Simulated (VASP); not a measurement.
## CrCuSe2: accuracy against cost in the SCF threshold and SCF solver

Aim: find what the SCF threshold and SCF solver change for CrCuSe2, and what they cost. The series runs use LDA. The SCF threshold tried: EDIFF = 0.01; EDIFF = 0.001; EDIFF = 1E-04; EDIFF = 1E-05; EDIFF = 1E-06; EDIFF = 1E-08. The SCF solver tried: ALGO = Normal; ALGO = Fast; ALGO = VeryFast; ALGO = All; ALGO = Damped; AMIX = 0.1, BMIX = 0.01; AMIX = 0.8; IMIX = 1, AMIX = 0.2. The start is a cell from a database of measured crystal structures.

Program: VASP 6.6.1. Level of theory: LDA, spin-polarised from a ferromagnetic start; plane waves and PAW (Cr_pv, Cu, Se). Results are calculated unless marked as measured.

Most raw output is cut from this account.

### 1. Starting point

It takes space group R3m (No. 160, trigonal). Conventional cell: a = 3.676 Å, b = 3.676 Å, c = 19.370 Å, α = 90.00°, β = 90.00°, γ = 120.00°. Nearest to Cr lie 6 Se at 2.54 Å. Nearest to Cu lie 4 Se at 2.27 to 2.54 Å. Nearest to Se lie 1 Cu at 2.27 Å and 3 Cr at 2.54 Å. Nearest to Se lie 3 Cu at 2.54 Å and 3 Cr at 2.54 Å. Farther neighbours and most contacts between anions are not listed.

As a file:

```
Cr Cu Se
1.0
     1.83800    3.18351    0.00000
    -1.83800    3.18351    0.00000
     0.00000   -2.12234    6.45667
Cr Cu Se
1 1 2
Direct
  0.00000 0.00000 0.00000
  0.14400 0.14400 0.43200
  0.26100 0.26100 0.78300
  0.73900 0.73900 0.21700
```

### 2. SCF threshold: EDIFF = 0.01

EDIFF stops the electronic loop; forces need it tighter than energies do. LDA, the lowest rung, knows the local density alone.

File INCAR:

```
SYSTEM = CrCuSe2
PREC = Accurate
ENCUT = 400
EDIFF = 0.01
NELM = 100
ISMEAR = -1
SIGMA = 0.05
LREAL = .FALSE.
ALGO = Normal
GGA = CA
NBANDS = 28
ISPIN = 2
MAGMOM = 3 0.6 0 0
LASPH = .TRUE.
LMAXMIX = 4
LORBIT = 11
LWAVE = .FALSE.
LCHARG = .FALSE.
KPAR = 4
ISIF = 2
```

File POSCAR:

```
CrCuSe2
1.0
    1.8380000000      3.1835093843      0.0000000000
   -1.8380000000      3.1835093843      0.0000000000
    0.0000000000     -2.1223395895      6.4566666667
Cr Cu Se
1 1 2
Direct
    0.0000000000      0.0000000000      0.0000000000
    0.1440000000      0.1440000000      0.4320000000
    0.2610000000      0.2610000000      0.7830000000
    0.7390000000      0.7390000000      0.2170000000
```

File KPOINTS:

```
Automatic mesh
0
Gamma
9 9 9
0 0 0
```

The projector-augmented-wave data sets are Cr_pv, Cu and Se (PBE family, release 64).

Run with:

```sh
> mpirun -np 4 vasp_std
```

Wall time 58 s (4 MPI ranks of Intel Xeon Platinum 8488C (Sapphire Rapids), shared host); peak memory 1.2 GiB.

The cell holds one magnetic atom, so no antiferromagnetic order fits into it. The PAW data sets were made with PBE, though LDA sets exist; this is a small mismatch.

Numbers from this step:

```yaml
scf_cycles: 10
electrons: 35
bands: 28
irreducible_k_points: 85
symmetry_operations: 6
free_energy_toten: -24.53 eV
energy_at_zero_smearing: -24.53 eV
fermi_energy: 5.069 eV
pressure: -6.565 GPa
moment_of_the_cell_from_the_last_line_of_the_log: 2.988 μB
metallic: yes
```

Spin moment in the PAW sphere by atom:

| atom | spin moment in the PAW sphere (μB) |
| --- | --- |
| Cr1 | 2.89 |
| Cu2 | 0.01 |
| Se3 | -0.08 |
| Se4 | -0.03 |

The series starts at -6.1328 eV an atom and -6.57 GPa, after 10 cycles in 58 s.

### 3. SCF threshold: EDIFF = 0.001

INCAR, as its differences from that of step 2:

```diff
@@ -3,3 +3,3 @@
 ENCUT = 400
-EDIFF = 0.01
+EDIFF = 0.001
 NELM = 100
```

POSCAR is that of step 2.

KPOINTS is that of step 2.

Run with:

```sh
> mpirun -np 4 vasp_std
```

It took 57 s on 4 MPI ranks; peak memory 1.2 GiB.

Against the run before the energy moves by +0.05 meV an atom and the pressure by +0.09 GPa, after 11 cycles in 57 s.

### 4. SCF threshold: EDIFF = 1E-04

INCAR, as its differences from that of step 3:

```diff
@@ -3,3 +3,3 @@
 ENCUT = 400
-EDIFF = 0.001
+EDIFF = 1E-04
 NELM = 100
```

POSCAR is that of step 3.

KPOINTS is that of step 3.

Run with:

```sh
> mpirun -np 4 vasp_std
```

Wall time 56 s (4 MPI ranks); peak memory 1.2 GiB; 3.7 min of CPU time.

Against the run before the energy moves by -0.02 meV an atom and the pressure by +0.46 GPa, after 13 cycles in 56 s.

### 5. SCF threshold: EDIFF = 1E-05

INCAR, as its differences from that of step 4:

```diff
@@ -3,3 +3,3 @@
 ENCUT = 400
-EDIFF = 1E-04
+EDIFF = 1E-05
 NELM = 100
```

POSCAR is that of step 4.

KPOINTS is that of step 4.

Run with:

```sh
> mpirun -np 4 vasp_std
```

Run time: 69 s. Hardware: 4 MPI ranks; peak memory 1.2 GiB; 4.5 min of CPU time.

Against the run before the energy stays within 0.01 meV an atom; the pressure moves by +0.03 GPa, after 14 cycles in 69 s.

### 6. SCF threshold: EDIFF = 1E-06

INCAR, as its differences from that of step 5:

```diff
@@ -3,3 +3,3 @@
 ENCUT = 400
-EDIFF = 1E-05
+EDIFF = 1E-06
 NELM = 100
```

POSCAR is that of step 5.

KPOINTS is that of step 5.

Run with:

```sh
> mpirun -np 4 vasp_std
```

Run time: 67 s. Hardware: 4 MPI ranks; peak memory 1.2 GiB; 4.4 min of CPU time.

Against the run before the energy stays within 0.01 meV an atom; the pressure moves by -0.01 GPa, after 15 cycles in 67 s.

### 7. SCF threshold: EDIFF = 1E-08

INCAR, as its differences from that of step 6:

```diff
@@ -3,3 +3,3 @@
 ENCUT = 400
-EDIFF = 1E-06
+EDIFF = 1E-08
 NELM = 100
```

POSCAR is that of step 6.

KPOINTS is that of step 6.

Run with:

```sh
> mpirun -np 4 vasp_std
```

Elapsed: 83 s, on 4 MPI ranks; peak memory 1.2 GiB; 5.4 min of CPU time.

Against the run before the energy stays within 0.01 meV an atom; the pressure moves by -0.01 GPa, after 18 cycles in 83 s.

### 8. The SCF threshold series as a table

This step: convergence of LDA results with the threshold; plane waves and PAW (VASP 6.6.1).

No new run; the numbers come from the runs before.

Differences are taken from the run with EDIFF = 1E-08. Results of the series, by row:

| setting | status | energy less the reference (meV/atom) | pressure (GPa) | largest force difference (meV/Å) | moment (μB) | SCF cycles | wall time (s) |
| --- | --- | --- | --- | --- | --- | --- | --- |
| EDIFF = 0.01 | converged | -0.03045 | -6.565 | 17.2 | 2.988 | 10 | 58 |
| EDIFF = 0.001 | converged | 0.01946 | -6.476 | 22.3 | 2.981 | 11 | 57 |
| EDIFF = 1E-04 | converged | 0.00145 | -6.021 | 1.015 | 2.978 | 13 | 56 |
| EDIFF = 1E-05 | converged | -5.48e-4 | -5.99 | 1.064 | 2.978 | 14 | 69 |
| EDIFF = 1E-06 | converged | 2.62e-4 | -5.997 | 0.504 | 2.978 | 15 | 67 |
| EDIFF = 1E-08 | converged | 0 | -6.009 | 0 | 2.978 | 18 | 83 |

### 9. SCF solver: ALGO = Normal

This step: LDA, spin-polarised from a ferromagnetic start; plane waves and PAW (Cr_pv, Cu, Se) (VASP 6.6.1).

All solvers should reach one answer; they differ in cycles and robustness.

INCAR, as its differences from that of step 7:

```diff
@@ -3,3 +3,3 @@
 ENCUT = 400
-EDIFF = 1E-08
+EDIFF = 1E-06
 NELM = 100
```

POSCAR is that of step 7.

KPOINTS is that of step 7.

Run with:

```sh
> mpirun -np 4 vasp_std
```

The job ended after 72 s (4 MPI ranks; peak memory 1.2 GiB; 4.7 min of CPU time).

This step gave:

```yaml
scf_cycles: 15
pressure: -5.997 GPa
```

The series starts at -6.1327 eV an atom and -6.00 GPa, after 15 cycles in 72 s.

### 10. SCF solver: ALGO = Fast

INCAR, as its differences from that of step 9:

```diff
@@ -8,3 +8,3 @@
 LREAL = .FALSE.
-ALGO = Normal
+ALGO = Fast
 GGA = CA
```

POSCAR is that of step 9.

KPOINTS is that of step 9.

Run with:

```sh
> mpirun -np 4 vasp_std
```

Wall time 1.9 min (4 MPI ranks); peak memory 1.2 GiB.

Against the first of the series the energy stays within 0.01 meV an atom; the pressure moves by -0.01 GPa, after 20 cycles in 1.9 min.

### 11. SCF solver: ALGO = VeryFast

INCAR, as its differences from that of step 10:

```diff
@@ -8,3 +8,3 @@
 LREAL = .FALSE.
-ALGO = Fast
+ALGO = VeryFast
 GGA = CA
```

POSCAR is that of step 10.

KPOINTS is that of step 10.

Run with:

```sh
> mpirun -np 4 vasp_std
```

Run time: 1.8 min. Hardware: 4 MPI ranks; peak memory 1.2 GiB; 7.1 min of CPU time.

Against the first of the series the energy stays within 0.01 meV an atom; the pressure moves by -0.01 GPa, after 23 cycles in 1.8 min.

### 12. SCF solver: ALGO = All

INCAR, as its differences from that of step 11:

```diff
@@ -8,3 +8,3 @@
 LREAL = .FALSE.
-ALGO = VeryFast
+ALGO = All
 GGA = CA
```

POSCAR is that of step 11.

KPOINTS is that of step 11.

Run with:

```sh
> mpirun -np 4 vasp_std
```

Elapsed: 1.9 min, on 4 MPI ranks; peak memory 2 GiB; 7.7 min of CPU time.

Against the first of the series the energy stays within 0.01 meV an atom; the pressure moves by +0.02 GPa, after 31 cycles in 1.9 min.

### 13. SCF solver: ALGO = Damped

INCAR, as its differences from that of step 12:

```diff
@@ -8,3 +8,3 @@
 LREAL = .FALSE.
-ALGO = All
+ALGO = Damped
 GGA = CA
```

POSCAR is that of step 12.

KPOINTS is that of step 12.

Run with:

```sh
> mpirun -np 4 vasp_std
```

Elapsed: 4.3 min, on 4 MPI ranks; peak memory 2 GiB.

EDIFF was not reached within NELM cycles, so the run counts as unconverged.

### 14. SCF solver: AMIX = 0.1, BMIX = 0.01

INCAR, as its differences from that of step 13:

```diff
@@ -8,3 +8,3 @@
 LREAL = .FALSE.
-ALGO = Damped
+ALGO = Normal
 GGA = CA
@@ -20 +20,3 @@
 ISIF = 2
+AMIX = 0.1
+BMIX = 0.01
```

POSCAR is that of step 13.

KPOINTS is that of step 13.

Run with:

```sh
> mpirun -np 4 vasp_std
```

Run time: 1.7 min. Hardware: 4 MPI ranks; peak memory 1.2 GiB.

Against the first of the series the energy stays within 0.01 meV an atom; the pressure moves by -0.01 GPa, after 18 cycles in 1.7 min.

### 15. SCF solver: AMIX = 0.8

INCAR, as its differences from that of step 14:

```diff
@@ -20,3 +20,2 @@
 ISIF = 2
-AMIX = 0.1
-BMIX = 0.01
+AMIX = 0.8
```

POSCAR is that of step 14.

KPOINTS is that of step 14.

Run with:

```sh
> mpirun -np 4 vasp_std
```

The job ended after 1.7 min (4 MPI ranks; peak memory 1.2 GiB; 6.7 min of CPU time).

Against the first of the series the energy stays within 0.01 meV an atom; the pressure moves by -0.09 GPa, after 19 cycles in 1.7 min.

### 16. SCF solver: IMIX = 1, AMIX = 0.2

INCAR, as its differences from that of step 15:

```diff
@@ -20,2 +20,3 @@
 ISIF = 2
-AMIX = 0.8
+IMIX = 1
+AMIX = 0.2
```

POSCAR is that of step 15.

KPOINTS is that of step 15.

Run with:

```sh
> mpirun -np 4 vasp_std
```

The job ended after 2.1 min (4 MPI ranks; peak memory 1.2 GiB; 8.4 min of CPU time).

Against the first of the series the energy stays within 0.01 meV an atom; the pressure moves by +0.09 GPa, after 30 cycles in 2.1 min.

### 17. The SCF solver series as a table

This step: convergence of LDA results with the solver; plane waves and PAW (VASP 6.6.1).

This step runs nothing: it gathers the runs above.

Differences are taken from the run with ALGO = Normal. Results of the series, by row:

```
                setting         status  energy less the reference (meV/atom)  pressure (GPa)  largest force difference (meV/Å)  moment (μB)  SCF cycles  wall time (s)
          ALGO = Normal      converged                                     0          -5.997                                 0        2.978          15             72
            ALGO = Fast      converged                              -3.25e-5          -6.006                             0.464        2.978          20            112
        ALGO = VeryFast      converged                              -3.22e-4          -6.006                             0.585        2.978          23            107
             ALGO = All      converged                               6.68e-4           -5.98                             1.419        2.978          31            116
          ALGO = Damped  not_converged                                     -               -                                 -       -0.127           -          257.1
AMIX = 0.1, BMIX = 0.01      converged                              -1.10e-4          -6.007                              0.89        2.978          18            103
             AMIX = 0.8      converged                              -2.98e-4          -6.086                               0.6        2.978          19            102
   IMIX = 1, AMIX = 0.2      converged                              -8.38e-4          -5.903                             0.562        2.978          30            127
```

### 18. Outcome

```json
{
  "SCF threshold from which the energy stays within 10 meV/atom of the reference": "EDIFF = 0.01",
  "SCF threshold from which the energy stays within 1 meV/atom of the reference": "EDIFF = 0.01",
  "SCF threshold from which the pressure stays within 0.2 GPa of the reference": "EDIFF = 1E-04",
  "spread of the pressure over the SCF threshold": "0.575 GPa",
  "spread of the energy over the SCF threshold": "0.0499 meV/atom",
  "fewest SCF cycles": "ALGO = Normal (15)",
  "most SCF cycles among converged runs": "ALGO = All (31)",
  "spread of the pressure over the SCF solver": "0.184 GPa",
  "spread of the energy over the SCF solver": "0.00151 meV/atom"
}
```

From EDIFF = 0.01 on, the energy stays within 1 meV an atom of the reference, at 70 % of its time. The pressure holds within 0.2 GPa from EDIFF = 1E-04 on. The loosest stop saves 8 of 18 cycles and costs -0.0 meV an atom, -0.56 GPa, 17.2 meV/Å in forces. All SCF solvers that converged agree within 0.05 meV an atom. No setting beats the 72 s of ALGO = Normal by a fifth or more; the slowest converged run is IMIX = 1, AMIX = 0.2, at 2.1 min. On a shared host such times are rough. Yet the pressure of IMIX = 1, AMIX = 0.2 is +0.09 GPa off: EDIFF tests the energy, which is second order in the error of the density, while the stress is first order. ALGO = Damped did not converge.

[Lines on the potential files, build, host, timing and source positions are cut from VASP's logs without a mark.]

[Logs are printed without paths, hosts, clocks, repeated set-up lines and the standing remarks that a program may print on its own settings, such as how far it seeks lower states.]

[Hosts, paths, dates, database ids (printed as entryN), source tags and the programs' standing remarks are cut or masked in the printed files.]

[A measured line is paired with the nearest computed mode of its activity, which favours agreement.]

[In band tables of VASP the shares of atoms and orbitals are scaled to a sum of 1 inside the atoms' spheres.]
